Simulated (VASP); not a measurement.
# Al2CoO4: structure and properties in VASP, part 3 of 6

Aim: relax Al2CoO4, then compute properties on the relaxed cell. The start is a computed cell from the Materials Project.

VASP 6.6.1; r2SCAN, spin-polarised from a ferromagnetic start; plane waves and PAW (Al, Co, O).

Still holding for the runs below: The magnetic state follows from one typed start and may not be the lowest. Experiment finds antiferromagnetic order in this phase (below 6.5 K, arxiv:1607.05309), so this ferromagnetic run describes another state.

So far, gap on the k-mesh (eV): step 2 (relaxing cell and atoms (r2SCAN)) 2.10; step 3 (single point with fields (r2SCAN)) 2.10. The relaxed cell has a = 8.088 Å (conventional setting).

### 4. Bands along the symmetry lines (r2SCAN)

Levels along the symmetry lines show where the bands peak and cross; KPOINTS_OPT computes them in the converged potential.

The input, INCAR:

```
SYSTEM = Al2CoO4
PREC = Accurate
ENCUT = 520
EDIFF = 1E-06
NELM = 100
ISMEAR = 0
SIGMA = 0.05
LREAL = .FALSE.
ALGO = Normal
METAGGA = R2SCAN
LASPH = .TRUE.
NBANDS = 82
ISPIN = 2
MAGMOM = 0.003 0.003 0.003 0.003 2.647 2.647 0.056 0.056 0.056 0.056 0.056 0.056 0.056 0.056
LMAXMIX = 4
LORBIT = 11
LWAVE = .FALSE.
LCHARG = .FALSE.
KPAR = 8
```

The input, POSCAR:

```
Al2CoO4
1.0
    0.0000000000      4.0440252571      4.0440252571
    4.0440252571      0.0000000000      4.0440252571
    4.0440252571      4.0440252571      0.0000000000
Al Co O
4 2 8
Direct
    0.6250000000      0.1250000000      0.6250000000
    0.1250000000      0.6250000000      0.6250000000
    0.6250000000      0.6250000000      0.1250000000
    0.6250000000      0.6250000000      0.6250000000
    0.0000000000      0.0000000000      0.0000000000
    0.2500000000      0.2500000000      0.2500000000
    0.3894339991      0.8316980128      0.3894339991
    0.8605660009      0.8605660009      0.8605660009
    0.3894339991      0.3894339991      0.8316980128
    0.8316980128      0.3894339991      0.3894339991
    0.4183019872      0.8605660009      0.8605660009
    0.8605660009      0.8605660009      0.4183019872
    0.3894339991      0.3894339991      0.3894339991
    0.8605660009      0.4183019872      0.8605660009
```

The input, KPOINTS:

```
Automatic mesh
0
Gamma
5 5 5
0 0 0
```

The input, KPOINTS_OPT:

```
Line mode
12
Line-mode
Reciprocal
  0.00000000   0.00000000   0.00000000 GAMMA
  0.50000000   0.00000000   0.50000000 X

  0.50000000   0.00000000   0.50000000 X
  0.50000000   0.25000000   0.75000000 W

  0.50000000   0.25000000   0.75000000 W
  0.37500000   0.37500000   0.75000000 K

  0.37500000   0.37500000   0.75000000 K
  0.00000000   0.00000000   0.00000000 GAMMA

  0.00000000   0.00000000   0.00000000 GAMMA
  0.50000000   0.50000000   0.50000000 L

  0.50000000   0.50000000   0.50000000 L
  0.62500000   0.25000000   0.62500000 U

  0.62500000   0.25000000   0.62500000 U
  0.50000000   0.25000000   0.75000000 W

  0.50000000   0.25000000   0.75000000 W
  0.50000000   0.50000000   0.50000000 L

  0.50000000   0.50000000   0.50000000 L
  0.37500000   0.37500000   0.75000000 K

  0.62500000   0.25000000   0.62500000 U
  0.50000000   0.00000000   0.50000000 X
```

Potentials, in the order of the species: Al, Co and O (PBE family, release 64).

On the command line:

```
mpirun -np 8 vasp_std
```

What it wrote:

```text
[banner, memory and clock lines left out]
running    8 mpi-ranks, on    1 nodes
 distrk:  each k-point on    1 cores,    8 groups
 distr:  one band on    1 cores,    1 groups

 POSCAR found type information on POSCAR AlCoO
 POSCAR found :  3 types and      14 ions
 [... a notice as in an earlier step ...]

 [... a notice as in an earlier step ...]

 LDA part: xc-table for (None), standard interpolation
 POSCAR, INCAR and KPOINTS ok, starting setup
 FFT: planning ... GRIDC
 FFT: planning ... GRID_SOFT
 FFT: planning ... GRID
 WAVECAR not read
 entering main loop
       N       E                     dE             d eps       ncg     rms          rms(c)
DAV:   1     0.694252979390E+03    0.69425E+03   -0.32267E+04  3280   0.101E+03
DAV:   2    -0.800489101242E+02   -0.77430E+03   -0.68186E+03  3464   0.302E+02
DAV:   3    -0.173283202390E+03   -0.93234E+02   -0.88219E+02  3626   0.112E+02
DAV:   4    -0.176270148776E+03   -0.29869E+01   -0.29614E+01  3808   0.210E+01
DAV:   5    -0.176345973709E+03   -0.75825E-01   -0.75796E-01  4544   0.319E+00    0.337E+01
DAV:   6    -0.146990251640E+03    0.29356E+02   -0.11666E+02  4612   0.668E+01    0.644E+01
DAV:   7    -0.136853496463E+03    0.10137E+02   -0.35295E+01  4188   0.845E+01    0.136E+01
DAV:   8    -0.138877316021E+03   -0.20238E+01   -0.78740E+00  4290   0.142E+01    0.757E+00
DAV:   9    -0.139695119492E+03   -0.81780E+00   -0.78062E-01  4616   0.626E+00    0.315E+00
DAV:  10    -0.139727415001E+03   -0.32296E-01   -0.18095E-01  4436   0.390E+00    0.220E+00
DAV:  11    -0.139757011902E+03   -0.29597E-01   -0.37748E-02  3844   0.142E+00    0.929E-01
DAV:  12    -0.139757156039E+03   -0.14414E-03   -0.56025E-03  4310   0.440E-01    0.414E-01
DAV:  13    -0.139755806869E+03    0.13492E-02   -0.13015E-03  4566   0.633E-01    0.128E-01
DAV:  14    -0.139755876819E+03   -0.69950E-04   -0.10122E-03  4894   0.288E-01    0.328E-02
DAV:  15    -0.139755902263E+03   -0.25445E-04   -0.21822E-04  3614   0.613E-02    0.187E-02
DAV:  16    -0.139755899150E+03    0.31136E-05   -0.15612E-05  3980   0.168E-02    0.912E-03
DAV:  17    -0.139755895777E+03    0.33730E-05   -0.11209E-06  2992   0.921E-03    0.429E-03
DAV:  18    -0.139755897097E+03   -0.13204E-05   -0.86601E-07  2036   0.102E-02    0.155E-03
DAV:  19    -0.139755897309E+03   -0.21169E-06   -0.23413E-07  1802   0.198E-03
   1 F= -.13975590E+03 E0= -.13975590E+03  d E =-.150420E-13  mag=     6.0000
 Start KPOINTS_OPT (optional k-point list driver)
k-point batch [1-10\120]
       N       E                     dE             ncg
DAV:   1     0.767494298476E+04   -0.33779E+03     3280
DAV:   2     0.611458221349E+03   -0.70635E+04     3480
DAV:   3    -0.252846556167E+03   -0.86430E+03     3686
DAV:   4    -0.280616344894E+03   -0.27770E+02     3864
DAV:   5    -0.281307475047E+03   -0.69113E+00     4816
DAV:   6    -0.281313089114E+03   -0.56141E-02     4056
DAV:   7    -0.281313356277E+03   -0.26716E-03     4896
DAV:   8    -0.281313358582E+03   -0.23054E-05     3720
DAV:   9    -0.281313358679E+03   -0.96792E-07     2752
[...]
k-point batch [111-120\120]
       N       E                     dE             ncg
DAV:   1     0.755116883559E+04   -0.12459E+05     3280
DAV:   2     0.541340889561E+03   -0.70098E+04     3504
DAV:   3    -0.290052625565E+03   -0.83139E+03     3660
DAV:   4    -0.316235551627E+03   -0.26183E+02     3784
DAV:   5    -0.316915685351E+03   -0.68013E+00     4824
DAV:   6    -0.316920282713E+03   -0.45974E-02     3952
DAV:   7    -0.316920514964E+03   -0.23225E-03     4992
DAV:   8    -0.316920516992E+03   -0.20278E-05     3680
DAV:   9    -0.316920517094E+03   -0.10265E-06     2552
```

Wall time 24 min (8 MPI ranks of AMD EPYC 9R45, shared host); peak memory 4.6 GiB; 2.6 h of CPU time.

Parts of OUTCAR (step 4):

```text
 Found     10 irreducible k-points:

   k-points           NKPTS =     10   k-points in BZ     NKDIM =     10   number of bands    NBANDS=     82

   NELECT =      78.0000    total number of electrons

 E-fermi :   7.2505

 spin component 1
 k-point     1 :       0.0000    0.0000    0.0000
  band No.  band energies     occupation
    ...
     38       5.6474      1.00000
     39       5.6474      1.00000
     40       6.1057      1.00000
     41       6.1057      1.00000
     42       6.1057      1.00000
     43      10.1894      0.00000
     44      14.1807      0.00000
     45      14.1807      0.00000
     46      14.1807      0.00000
     47      14.4937      0.00000
    ...

 k-point     2 :       0.2000    0.0000    0.0000
  band No.  band energies     occupation
    ...
     38       5.6155      1.00000
     39       5.6588      1.00000
     40       5.6588      1.00000
     41       6.0452      1.00000
     42       6.0453      1.00000
     43      10.8058      0.00000
     44      13.7913      0.00000
     45      14.4325      0.00000
     46      14.4326      0.00000
     47      14.6030      0.00000
    ...

 k-point     3 :       0.4000    0.0000    0.0000
  band No.  band energies     occupation
    ...
     38       5.5214      1.00000
     39       5.6862      1.00000
     40       5.6863      1.00000
     41       5.8918      1.00000
     42       5.8918      1.00000
     43      12.0052      0.00000
     44      13.1441      0.00000
     45      14.7208      0.00000
     46      15.0198      0.00000
     47      15.0198      0.00000
    ...

 k-point     4 :       0.2000    0.2000    0.0000
  band No.  band energies     occupation
    ...
     38       5.6719      1.00000
     39       5.6719      1.00000
     40       5.7166      1.00000
     41       5.9005      1.00000
     42       5.9005      1.00000
     43      11.0002      0.00000
     44      14.0531      0.00000
     45      14.3817      0.00000
     46      14.3818      0.00000
     47      14.6165      0.00000
    ...

  Total        0.0511261      0.0511261      0.0511261     -0.0000000     -0.0000000      0.0000000
  in kB        0.6192720      0.6192720      0.6192720     -0.0000000     -0.0000000      0.0000000
  external PRESSURE =       0.6192720 kB  Pullay stress =       0.0000000 kB

 POSITION                                       TOTAL-FORCE (eV/Angst)
 -----------------------------------------------------------------------------------
      3.03302      5.05503      3.03302         0.000000      0.000000      0.000000
      5.05503      3.03302      3.03302         0.000000      0.000000      0.000000
      3.03302      3.03302      5.05503         0.000000      0.000000      0.000000
      5.05503      5.05503      5.05503         0.000000      0.000000      0.000000
      0.00000      0.00000      0.00000         0.000000      0.000000      0.000000
      2.02201      2.02201      2.02201         0.000000      0.000000      0.000000
      4.93829      3.14976      4.93829        -0.003210      0.003210     -0.003210
      6.96030      6.96030      6.96030        -0.003210     -0.003210     -0.003210
      4.93829      4.93829      3.14976        -0.003210     -0.003210      0.003210
      3.14976      4.93829      4.93829         0.003210     -0.003210     -0.003210
      6.96030      5.17177      5.17177        -0.003210      0.003210      0.003210
      5.17177      5.17177      6.96030         0.003210      0.003210     -0.003210
      3.14976      3.14976      3.14976         0.003210      0.003210      0.003210
      5.17177      6.96030      5.17177         0.003210     -0.003210      0.003210
 -----------------------------------------------------------------------------------
    total drift:                               -0.000000     -0.000000      0.000000

  FREE ENERGIE OF THE ION-ELECTRON SYSTEM (eV)
  ---------------------------------------------------
  free  energy   TOTEN  =      -139.7558973088 eV

  energy  without entropy=     -139.7558973088  energy(sigma->0) =     -139.75589731

[... 10 parts as in an earlier step ...]

[... 9 further parts left out ...]
```

Numbers from this step:

```yaml
bands: 82
fermi_energy: 7.250 eV
pressure: 0.06193 GPa
least_gap_on_mesh_and_path: 2.082 eV
least_direct_gap_on_mesh_and_path: 2.179 eV
valence_top_at_k: 0.4545, 0, 0.4545
conduction_bottom_at_k: 0.3182, 0.3182, 0.3182
least_direct_gap_at_k: 0.375, 0.375, 0.75
```

Spin up. Electronic bands along the path, in eV, zero at the valence-band top; v1 is the highest filled band, c1 the lowest empty one:

```csv
point,v4,v3,v2,v1,c1,c2,c3,c4
Γ,-1.36,-0.90,-0.90,-0.90,3.18,7.17,7.17,7.17
0.45 of the way,-1.34,-1.34,-1.16,-1.16,4.19,7.02,7.45,7.45
X,-1.31,-1.31,-1.30,-1.30,6.19,6.19,8.14,8.14
0.45 of the way,-1.41,-1.41,-1.25,-1.25,6.25,6.25,7.93,7.93
W,-1.38,-1.38,-1.22,-1.22,6.34,6.34,7.71,7.71
0.45 of the way,-1.43,-1.35,-1.28,-1.17,6.21,6.41,7.49,8.02
K,-1.46,-1.36,-1.33,-1.12,6.14,6.39,7.37,8.30
0.45 of the way,-1.37,-1.35,-1.33,-0.94,4.64,6.79,7.10,7.94
Γ,-1.36,-0.90,-0.90,-0.90,3.18,7.17,7.17,7.17
0.45 of the way,-1.35,-1.35,-0.98,-0.98,3.95,6.71,7.50,7.50
L,-1.30,-1.30,-1.17,-1.17,5.42,5.82,7.74,8.14
0.45 of the way,-1.45,-1.35,-1.22,-1.10,5.62,6.11,7.49,8.23
U,-1.46,-1.36,-1.33,-1.12,6.14,6.39,7.37,8.30
0.45 of the way,-1.44,-1.35,-1.29,-1.16,6.19,6.40,7.45,8.09
W,-1.38,-1.38,-1.22,-1.22,6.34,6.34,7.71,7.71
0.55 of the way,-1.46,-1.36,-1.19,-1.13,5.68,6.19,7.46,8.20
L,-1.30,-1.30,-1.17,-1.17,5.42,5.82,7.74,8.14
0.45 of the way,-1.45,-1.35,-1.22,-1.10,5.62,6.11,7.49,8.23
K,-1.46,-1.36,-1.33,-1.12,6.14,6.39,7.37,8.30
jump to U,-1.46,-1.36,-1.33,-1.12,6.14,6.39,7.37,8.30
0.45 of the way,-1.41,-1.38,-1.31,-1.20,6.21,6.26,7.79,8.20
X,-1.31,-1.31,-1.30,-1.30,6.19,6.19,8.14,8.14
```

Of the projections kept (Al, Co, O), the largest for each band there; the rest of the weight can lie on other orbitals:

```csv
point,v4,v3,v2,v1,c1,c2,c3,c4
Γ,Co 0.56,Co 0.54,Co 0.54,Co 0.54,O 0.52,Co 0.51,Co 0.51,Co 0.51
X,Co 0.62,Co 0.62,Co 0.77,Co 0.77,O 0.59,O 0.59,O 0.53,O 0.53
W,Co 0.78,Co 0.78,Co 0.67,Co 0.67,O 0.58,O 0.58,O 0.59,O 0.59
K,Co 0.75,Co 0.71,Co 0.74,Co 0.62,O 0.60,O 0.56,O 0.59,O 0.52
Γ,Co 0.56,Co 0.54,Co 0.54,Co 0.54,O 0.52,Co 0.51,Co 0.51,Co 0.51
L,Co 0.55,Co 0.55,Co 0.61,Co 0.61,O 0.60,O 0.49,Al 0.37,Co 0.51
```

Spin down. Electronic bands along the path, in eV, zero at the valence-band top; v1 is the highest filled band, c1 the lowest empty one:

```csv
point,v4,v3,v2,v1,c1,c2,c3,c4
Γ,-0.32,-0.32,-0.29,-0.28,2.22,2.22,2.22,3.06
0.45 of the way,-0.30,-0.29,-0.18,-0.14,2.14,2.27,2.27,2.82
X,-0.29,-0.29,0.00,0.00,2.28,2.28,2.31,2.31
0.45 of the way,-0.26,-0.26,-0.03,-0.03,2.22,2.22,2.39,2.39
W,-0.22,-0.22,-0.07,-0.07,2.19,2.19,2.47,2.47
0.45 of the way,-0.24,-0.22,-0.07,-0.05,2.15,2.24,2.42,2.49
K,-0.25,-0.22,-0.07,-0.04,2.14,2.31,2.37,2.49
0.45 of the way,-0.23,-0.22,-0.19,-0.17,2.17,2.18,2.32,2.74
Γ,-0.32,-0.32,-0.29,-0.28,2.22,2.22,2.22,3.06
0.45 of the way,-0.26,-0.25,-0.23,-0.23,2.11,2.28,2.28,2.81
L,-0.23,-0.22,-0.13,-0.13,2.13,2.35,2.35,2.38
0.45 of the way,-0.23,-0.18,-0.15,-0.10,2.14,2.32,2.34,2.44
U,-0.25,-0.22,-0.07,-0.05,2.14,2.31,2.37,2.49
0.45 of the way,-0.24,-0.22,-0.07,-0.05,2.15,2.26,2.41,2.49
W,-0.22,-0.22,-0.07,-0.07,2.19,2.19,2.47,2.47
0.55 of the way,-0.23,-0.17,-0.16,-0.09,2.14,2.32,2.33,2.46
L,-0.23,-0.22,-0.13,-0.13,2.13,2.35,2.35,2.38
0.45 of the way,-0.23,-0.17,-0.16,-0.10,2.14,2.32,2.34,2.44
K,-0.25,-0.22,-0.07,-0.04,2.14,2.31,2.37,2.49
jump to U,-0.25,-0.22,-0.07,-0.05,2.14,2.31,2.37,2.49
0.45 of the way,-0.27,-0.26,-0.03,-0.02,2.19,2.29,2.33,2.40
X,-0.29,-0.29,0.00,0.00,2.28,2.28,2.31,2.31
```

Of the projections kept (Al, Co, O), the largest for each band there; the rest of the weight can lie on other orbitals:

```csv
point,v4,v3,v2,v1,c1,c2,c3,c4
Γ,Co 0.94,Co 0.94,Co 0.96,Co 0.95,Co 0.87,Co 0.87,Co 0.87,Co 0.89
X,Co 0.94,Co 0.94,Co 0.88,Co 0.88,Co 0.89,Co 0.89,Co 0.94,Co 0.94
W,Co 0.93,Co 0.93,Co 0.89,Co 0.89,Co 0.91,Co 0.91,Co 0.91,Co 0.91
K,Co 0.94,Co 0.92,Co 0.89,Co 0.88,Co 0.92,Co 0.89,Co 0.93,Co 0.92
Γ,Co 0.94,Co 0.94,Co 0.96,Co 0.95,Co 0.87,Co 0.87,Co 0.87,Co 0.89
L,Co 0.93,Co 0.93,Co 0.89,Co 0.89,Co 0.94,Co 0.88,Co 0.88,Co 0.95
```

The path lowers the gap by 0.02 eV against the mesh alone, so a band edge lies off the mesh.

Spin up: On this path the gap is direct, 4.08 eV, with the valence top at Γ and the conduction bottom at Γ. Spin down: The path shows an indirect gap of 2.08 eV (valence top between Γ and X, conduction bottom between Γ and L). The least direct gap is 2.18 eV.

(Continued in part 4 of 6.)

[Lines on the potential files, build, host, timing and source positions are cut from VASP's logs without a mark.]

[Logs are printed without paths, hosts, clocks, repeated set-up lines and the standing remarks that a program may print on its own settings, such as how far it seeks lower states.]

[Hosts, paths, dates, database ids (printed as entryN), source tags and the programs' standing remarks are cut or masked in the printed files.]

[A measured line is paired with the nearest computed mode of its activity, which favours agreement.]

[In band tables of VASP the shares of atoms and orbitals are scaled to a sum of 1 inside the atoms' spheres.]
